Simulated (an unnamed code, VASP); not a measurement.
**AlAs: VASP beside the unnamed code**

Wanted: the spread between two codes on one cell, functional and k mesh.

Main program and level: unnamed code; plane waves, with VASP 6.6.1 beside it; zone-centre phonons at PBE.

## 1. The starting structure

It takes space group F-43m (No. 216, cubic). Conventional cell: a = 5.733 Å, b = 5.733 Å, c = 5.733 Å, α = 90.00°, β = 90.00°, γ = 90.00°. As has 4 Al at 2.48 Å nearest. Nearest to Al lie 4 As at 2.48 Å. Farther neighbours are not listed.

## 2. The unnamed code: zone-centre phonons, PBE

The unnamed code runs on its default PAW (the set named soft_2) files.

Second derivatives magnify differences that forces hide, and they need a tight electronic threshold.

File input.yaml:

```yaml
crystal:
  lattice:
    - [0.0, 2.8662831273, 2.8662831273]
    - [2.8662831273, 0.0, 2.8662831273]
    - [2.8662831273, 2.8662831273, 0.0]
  atoms:
    - { symbol: As, position: [0.75, 0.75, 0.75] }
    - { symbol: Al, position: [0.0, 0.0, 0.0] }
hamiltonian:
  xc: pbe
  pseudopotentials: { kind: paw }
kpoints:
  mp_grid: { grid: [10, 10, 10] }
scf:
  occupations: { method: fixed }
phonons:
  method: dfpt
  qpoints: [[0, 0, 0]]
  dielectric: true
  rigid_motions: translations
```

The run is started by

```
> dft run input.yaml --threads 4 --pin off --max-ram 9216MiB --backend cpu --events-out ev --progress --plain --runs-dir out
```

Numbers of over 12 decimals in the logs are rounded to 6 here.

The log of the run:

```text
Engine: dft, aarch64-unknown-linux-gnu
Pseudopotentials: kind: paw
Pseudopotential: As, paw, valence charge 15, recommended cutoff 420 eV (normal), As.paw
Pseudopotential: Al, paw, valence charge 3, recommended cutoff 420 eV (normal), Al.paw
Functional definition: PBE
  parameter kappa = 0.804
  parameter beta = 0.066725
  exchange = pbe_x(kappa = kappa, mu = beta*pi^2/3)
  correlation = pbe_c(beta = beta)
Crystal: 2 atoms, lattice volume = 47.096 Å³
Basis set: ecut = 420 eV, 941 PW (Γ), exchange–correlation on 60×60×60 points (8 copies of the dense FFT grid, shifted against one another)
Bands: 13, of which v1, the nominal top of the filled ones, is band 9 counted from 1 (8 counted from 0)
Symmetry: 24 space group operations
k-points: 171 of 1000 (irreducible under 4 space group operations, time reversal used)
Non-local potential: As, projectors of the file, l = 0: 2, l = 1: 2, l = 2: 3, l = 3: 1
Non-local potential: Al, projectors of the file, l = 0: 2, l = 1: 2, l = 2: 1
PAW form: soft (Blöchl's): semilocal exchange-correlation on the pseudo side does not see the compensation charge
PAW one-centre angular grid: As, 590 points (default); XC on 64 Gauss nodes
PAW one-centre angular grid: Al, 110 points (default); XC on 64 Gauss nodes
Initial density: superposition of atomic densities (neutral atoms: chi_scale 0, normalization atom), corrected by the library's trained network
Initial wavefunctions: pseudopotential atomic-orbital guess
Functional: x = pbe(κ = 0.804, μ = 0.219515), c = pbe(β = 0.066725)
SCF iter   1: F=—  HF=-5394.616777 eV  |F-HF|=—  |Δ(HF+E_count)|=         —  Δρ=1.83e-3  dr2=2.97e-3  ethr=1.77e-3  ⟨swp⟩=4.9  Hψ=11528  notcnv=0  defer=318
preconditioner: auto → none  [insulator: Δε(μ)=1.481 eV  Ē_g=9.706 eV  n_scr=14 (ndim 8)  ℏωp=15.3 eV  f_vac=0.009  ε∞_Penn≈3.5]
SCF iter   2: F=—  HF=-5394.615735 eV  |F-HF|=—  |Δ(HF+E_count)|=   1.04e-3  Δρ=5.55e-4  dr2=1.48e-4  ethr=1.65e-5  ⟨swp⟩=2.1  Hψ=4270  notcnv=0  defer=332
SCF iter   3: F=—  HF=-5394.615777 eV  |F-HF|=—  |Δ(HF+E_count)|=   4.14e-5  Δρ=2.23e-4  dr2=1.89e-5  ethr=8.21e-7  ⟨swp⟩=1.6  Hψ=2560  notcnv=0  defer=195
SCF iter   4: F=—  HF=-5394.615790 eV  |F-HF|=—  |Δ(HF+E_count)|=   1.34e-5  Δρ=3.21e-5  dr2=2.68e-7  ethr=1.05e-7  ⟨swp⟩=2.0  Hψ=2906  notcnv=0
SCF iter   5: F=—  HF=-5394.615791 eV  |F-HF|=—  |Δ(HF+E_count)|=   7.41e-7  Δρ=5.28e-6  dr2=1.39e-8  ethr=1.49e-9  ⟨swp⟩=2.0  Hψ=3762  notcnv=0
SCF iter   6: F=—  HF=-5394.615791 eV  |F-HF|=—  |Δ(HF+E_count)|=   1.30e-8  Δρ=1.32e-6  dr2=5.41e-10  ethr=7.72e-11  ⟨swp⟩=2.0  Hψ=3762  notcnv=0
SCF iter   7: F=-5394.615791 eV  HF=-5394.615791 eV  |F-HF|=5.46e-12  |Δ(HF+E_count)|=   1.17e-9  Δρ=1.68e-7  dr2=6.55e-12  ethr=1.00e-12  ⟨swp⟩=7.2  Hψ=12110  notcnv=0
SCF 1 converged in 7 iterations: F = -5394.615791 eV  dr2 = 6.55e-12
  greatest PAW one-centre occupation: 0.999 electrons in one spin orbital (limit 2), on the As atom at site 0 (counted from 0), in its partial waves of l = 2
NSCF: frozen V_eff on 2 k-points
DFPT response loops at Γ: preconditioner auto → none (the input reference at scf.mixing.eps_inf says where Resta's filter doesn't serve); β = 0.50; Broyden in place of MSR1
── the response to a field inside a basis, on 10×10×10 k-points: an SCF that follows is theirs, and a resumed run solves both again ──
Bands: 10, of which v1, the nominal top of the filled ones, is band 9 counted from 1 (8 counted from 0)
k-points: 110 of 1000 (irreducible under 6 space group operations, time reversal used)
Initial density: handed on by an earlier stage of this run
Initial wavefunctions: pseudopotential atomic-orbital guess (no wavefunctions were taken with the density)
Eigensolver: Dense (110 Hₖ)
SCF iter   1: F=—  HF=-5394.613873 eV  |F-HF|=—  |Δ(HF+E_count)|=         —  Δρ=6.13e-5  dr2=8.16e-7  ethr=1.00e-1
preconditioner: auto → none  [insulator: Δε(μ)=1.632 eV  Ē_g=7.555 eV  n_scr=14 (ndim 8)  ℏωp=15.3 eV  f_vac=0.006  ε∞_Penn≈5.1]
SCF iter   2: F=—  HF=-5394.613873 eV  |F-HF|=—  |Δ(HF+E_count)|=   3.36e-7  Δρ=3.59e-5  dr2=3.04e-7  ethr=4.54e-9
SCF iter   3: F=-5394.613873 eV  HF=-5394.613873 eV  |F-HF|=2.35e-8  |Δ(HF+E_count)|=   3.27e-7  Δρ=1.24e-5  dr2=4.35e-8  ethr=1.69e-9
SCF 1 converged in 3 iterations: F = -5394.613873 eV  dr2 = 4.35e-8
DFPT response loops at Γ: mixed as the last ones told, above
WARN: field response: ε∞ stands inside a basis, on 10×10×10 points; the force constants stand on the 10×10×10 k-mesh, whose period is 12.08 times the interband length at k = (0.0000, 0.0000, 0.0000), direct gap 1.758 eV, under 14: take them and everything formed from them as unconverged, and compare with a denser kpoints.mp_grid
SCF converged after 7 iterations
Free energy (F): -5394.615791 eV
Harris-Foulkes:  -5394.615791 eV  (|F-HF|=5.46e-12)
Internal energy: -5394.615791 eV  (E = F + TS)
E sigma→0 (E₀):  -5394.615791 eV
Fermi energy:    5.959673 eV
--- Per-component energies (eV) ---
  E_band       = -272.968213
  E_kinetic    = 125.714105
  E_local      = -2142.665311  (includes V_loc(G=0)·N_el)
  E_nonlocal   = -660.049100
  E_hartree    = 1142.137733
  E_xc         = -118.610351
  E_vxc        = -107.797121  (∫ρ·V_xc dr)
  E_paw        = -2303.038751  (= ΣΔE_a)
  E_vpaw       = 227.553817  (= ΣTr[D̂ρ^β])
  E_aug_tail   = 0.000007  (compensation charges beyond the density's cutoff)
  E_ewald      = -1438.104122
  E_smearing   = -0.000000  (= −TS)
  E_closure    = 0.000000  (closes the sum)
  Σ components = -5394.615791   (vs F -5394.615791, Δ=0.00e0)
--- Band table (eV; the first three rows and the last of 171) ---
  k-point 0: bands = [... 5 lower, -5.6970, 5.9597, 5.9597, 5.9597, 7.7181, 10.1980, 10.1980, 10.1980]
  k-point 1: bands = [... 5 lower, -5.6034, 4.9216, 5.8568, 5.8568, 8.3974, 10.3717, 10.3824, 10.3824]
  k-point 2: bands = [... 5 lower, -5.3361, 3.3768, 5.6239, 5.6239, 8.5500, 10.7231, 10.7231, 11.4497]
  k-point 170: bands = [... 5 lower, -3.8881, 0.9949, 2.8157, 3.6484, 10.0697, 10.8533, 11.9988, 12.6162]
--- Phonons (Γ-DFPT): 2 representative perturbations + reference, on 171 of 1000 k-points (Σ response iterations 7) ---
  k mesh reduced under 4 symmetry operations, with k and −k counted as one. Each operation leaves every solved perturbation unchanged. A smaller set is not considered because the run solves the response to a homogeneous field
  ASR residual: 1.578e-4 → 0.000e0 eV/Å²; symmetrization residual: 2.392e-6 eV/Å²
  ASR residual per site (eV/Å²): 1.58e-4 1.72e-5
  Γ frequencies (cm⁻¹): 0.00 0.00 0.00 344.60 344.60 344.60
  ε∞ (high-frequency dielectric tensor):
        9.514970     0.000000     0.000000
        0.000000     9.514970     0.000000
        0.000000     0.000000     9.514970
  ε⁰ (static dielectric tensor: ions relaxed, cell fixed):
       11.591308     0.000000     0.000000
        0.000000    11.591308    -0.000000
        0.000000    -0.000000    11.591308
  ε⁰ − ε∞ (ionic part):
        2.076338     0.000000    -0.000000
        0.000000     2.076338    -0.000000
       -0.000000    -0.000000     2.076338
  softest optical mode at Γ: 344.60 cm⁻¹; the repairs (sum rule, projections) moved no ω² at Γ by more than (0.85 cm⁻¹)²
  Born effective charges Z* (e; rows j = field, columns β = displacement):
    site 0:
        -2.16366   -0.00000   -0.00000
        -0.00000   -2.16366   -0.00000
         0.00000   -0.00000   -2.16366
    site 1:
         2.16366    0.00000    0.00000
         0.00000    2.16366    0.00000
        -0.00000    0.00000    2.16366
  Z* charge neutrality: 1.529e-4 e pre-enforcement
  solved inside a basis spanned on kpoints, on 10×10×10 k-points, its susceptibility summed on 14×14×14: ε∞ is read to err by 3.0e-2, Z* by 1.6e-2 e (field_mesh: kpoints solves on kpoints); Z* is corrected for what the basis lacks
  optical modes at Γ without the LO–TO term, one row a degenerate level:
      ω (cm⁻¹)  modes    IR ((D/Å)²/amu)
        344.60      3            16.3333
  optical modes at Γ + LO–TO along q̂ = [1.0000, 0.0000, 0.0000]:
      ω (cm⁻¹)  modes    IR ((D/Å)²/amu)
        344.60      2            10.8889
        380.34      1             5.4444
  optical modes at Γ + LO–TO along q̂ = [0.0000, 1.0000, 0.0000]:
      ω (cm⁻¹)  modes    IR ((D/Å)²/amu)
        344.60      2            10.8889
        380.34      1             5.4444
  optical modes at Γ + LO–TO along q̂ = [0.0000, 0.0000, 1.0000]:
      ω (cm⁻¹)  modes    IR ((D/Å)²/amu)
        344.60      2            10.8889
        380.34      1             5.4444
--- Phonons (arbitrary-q DFPT): 1 explicit q-point ---
  q = [0, 0, 0] (of the zone-centre solve; hermiticity 5.52e-7, symmetrization 2.79e-13): -0.00 0.00 0.00 344.60 344.60 344.60
  sum rule: each row above includes the acoustic sum rule's correction from the zone centre's row sums; it moved no ω² by more than (0.76 cm⁻¹)²
```

It took 26 s on 4 threads of Arm Neoverse V1, shared host; peak memory 0.68 GiB.

In the SCF lines HF is the Harris–Foulkes energy and dr2 the Hartree energy of the density residual, in eV; the loop may stop once dr2 is under the threshold and the program's other checks hold. Hψ counts applications of the Hamiltonian.

(Part 1 of 2 ends here.)

[Lines on the potential files, build, host, timing and source positions are cut from VASP's logs without a mark.]

[Logs are printed without paths, hosts, clocks, repeated set-up lines and the standing remarks that a program may print on its own settings, such as how far it seeks lower states.]

[Hosts, paths, dates, database ids (printed as entryN), source tags and the programs' standing remarks are cut or masked in the printed files.]
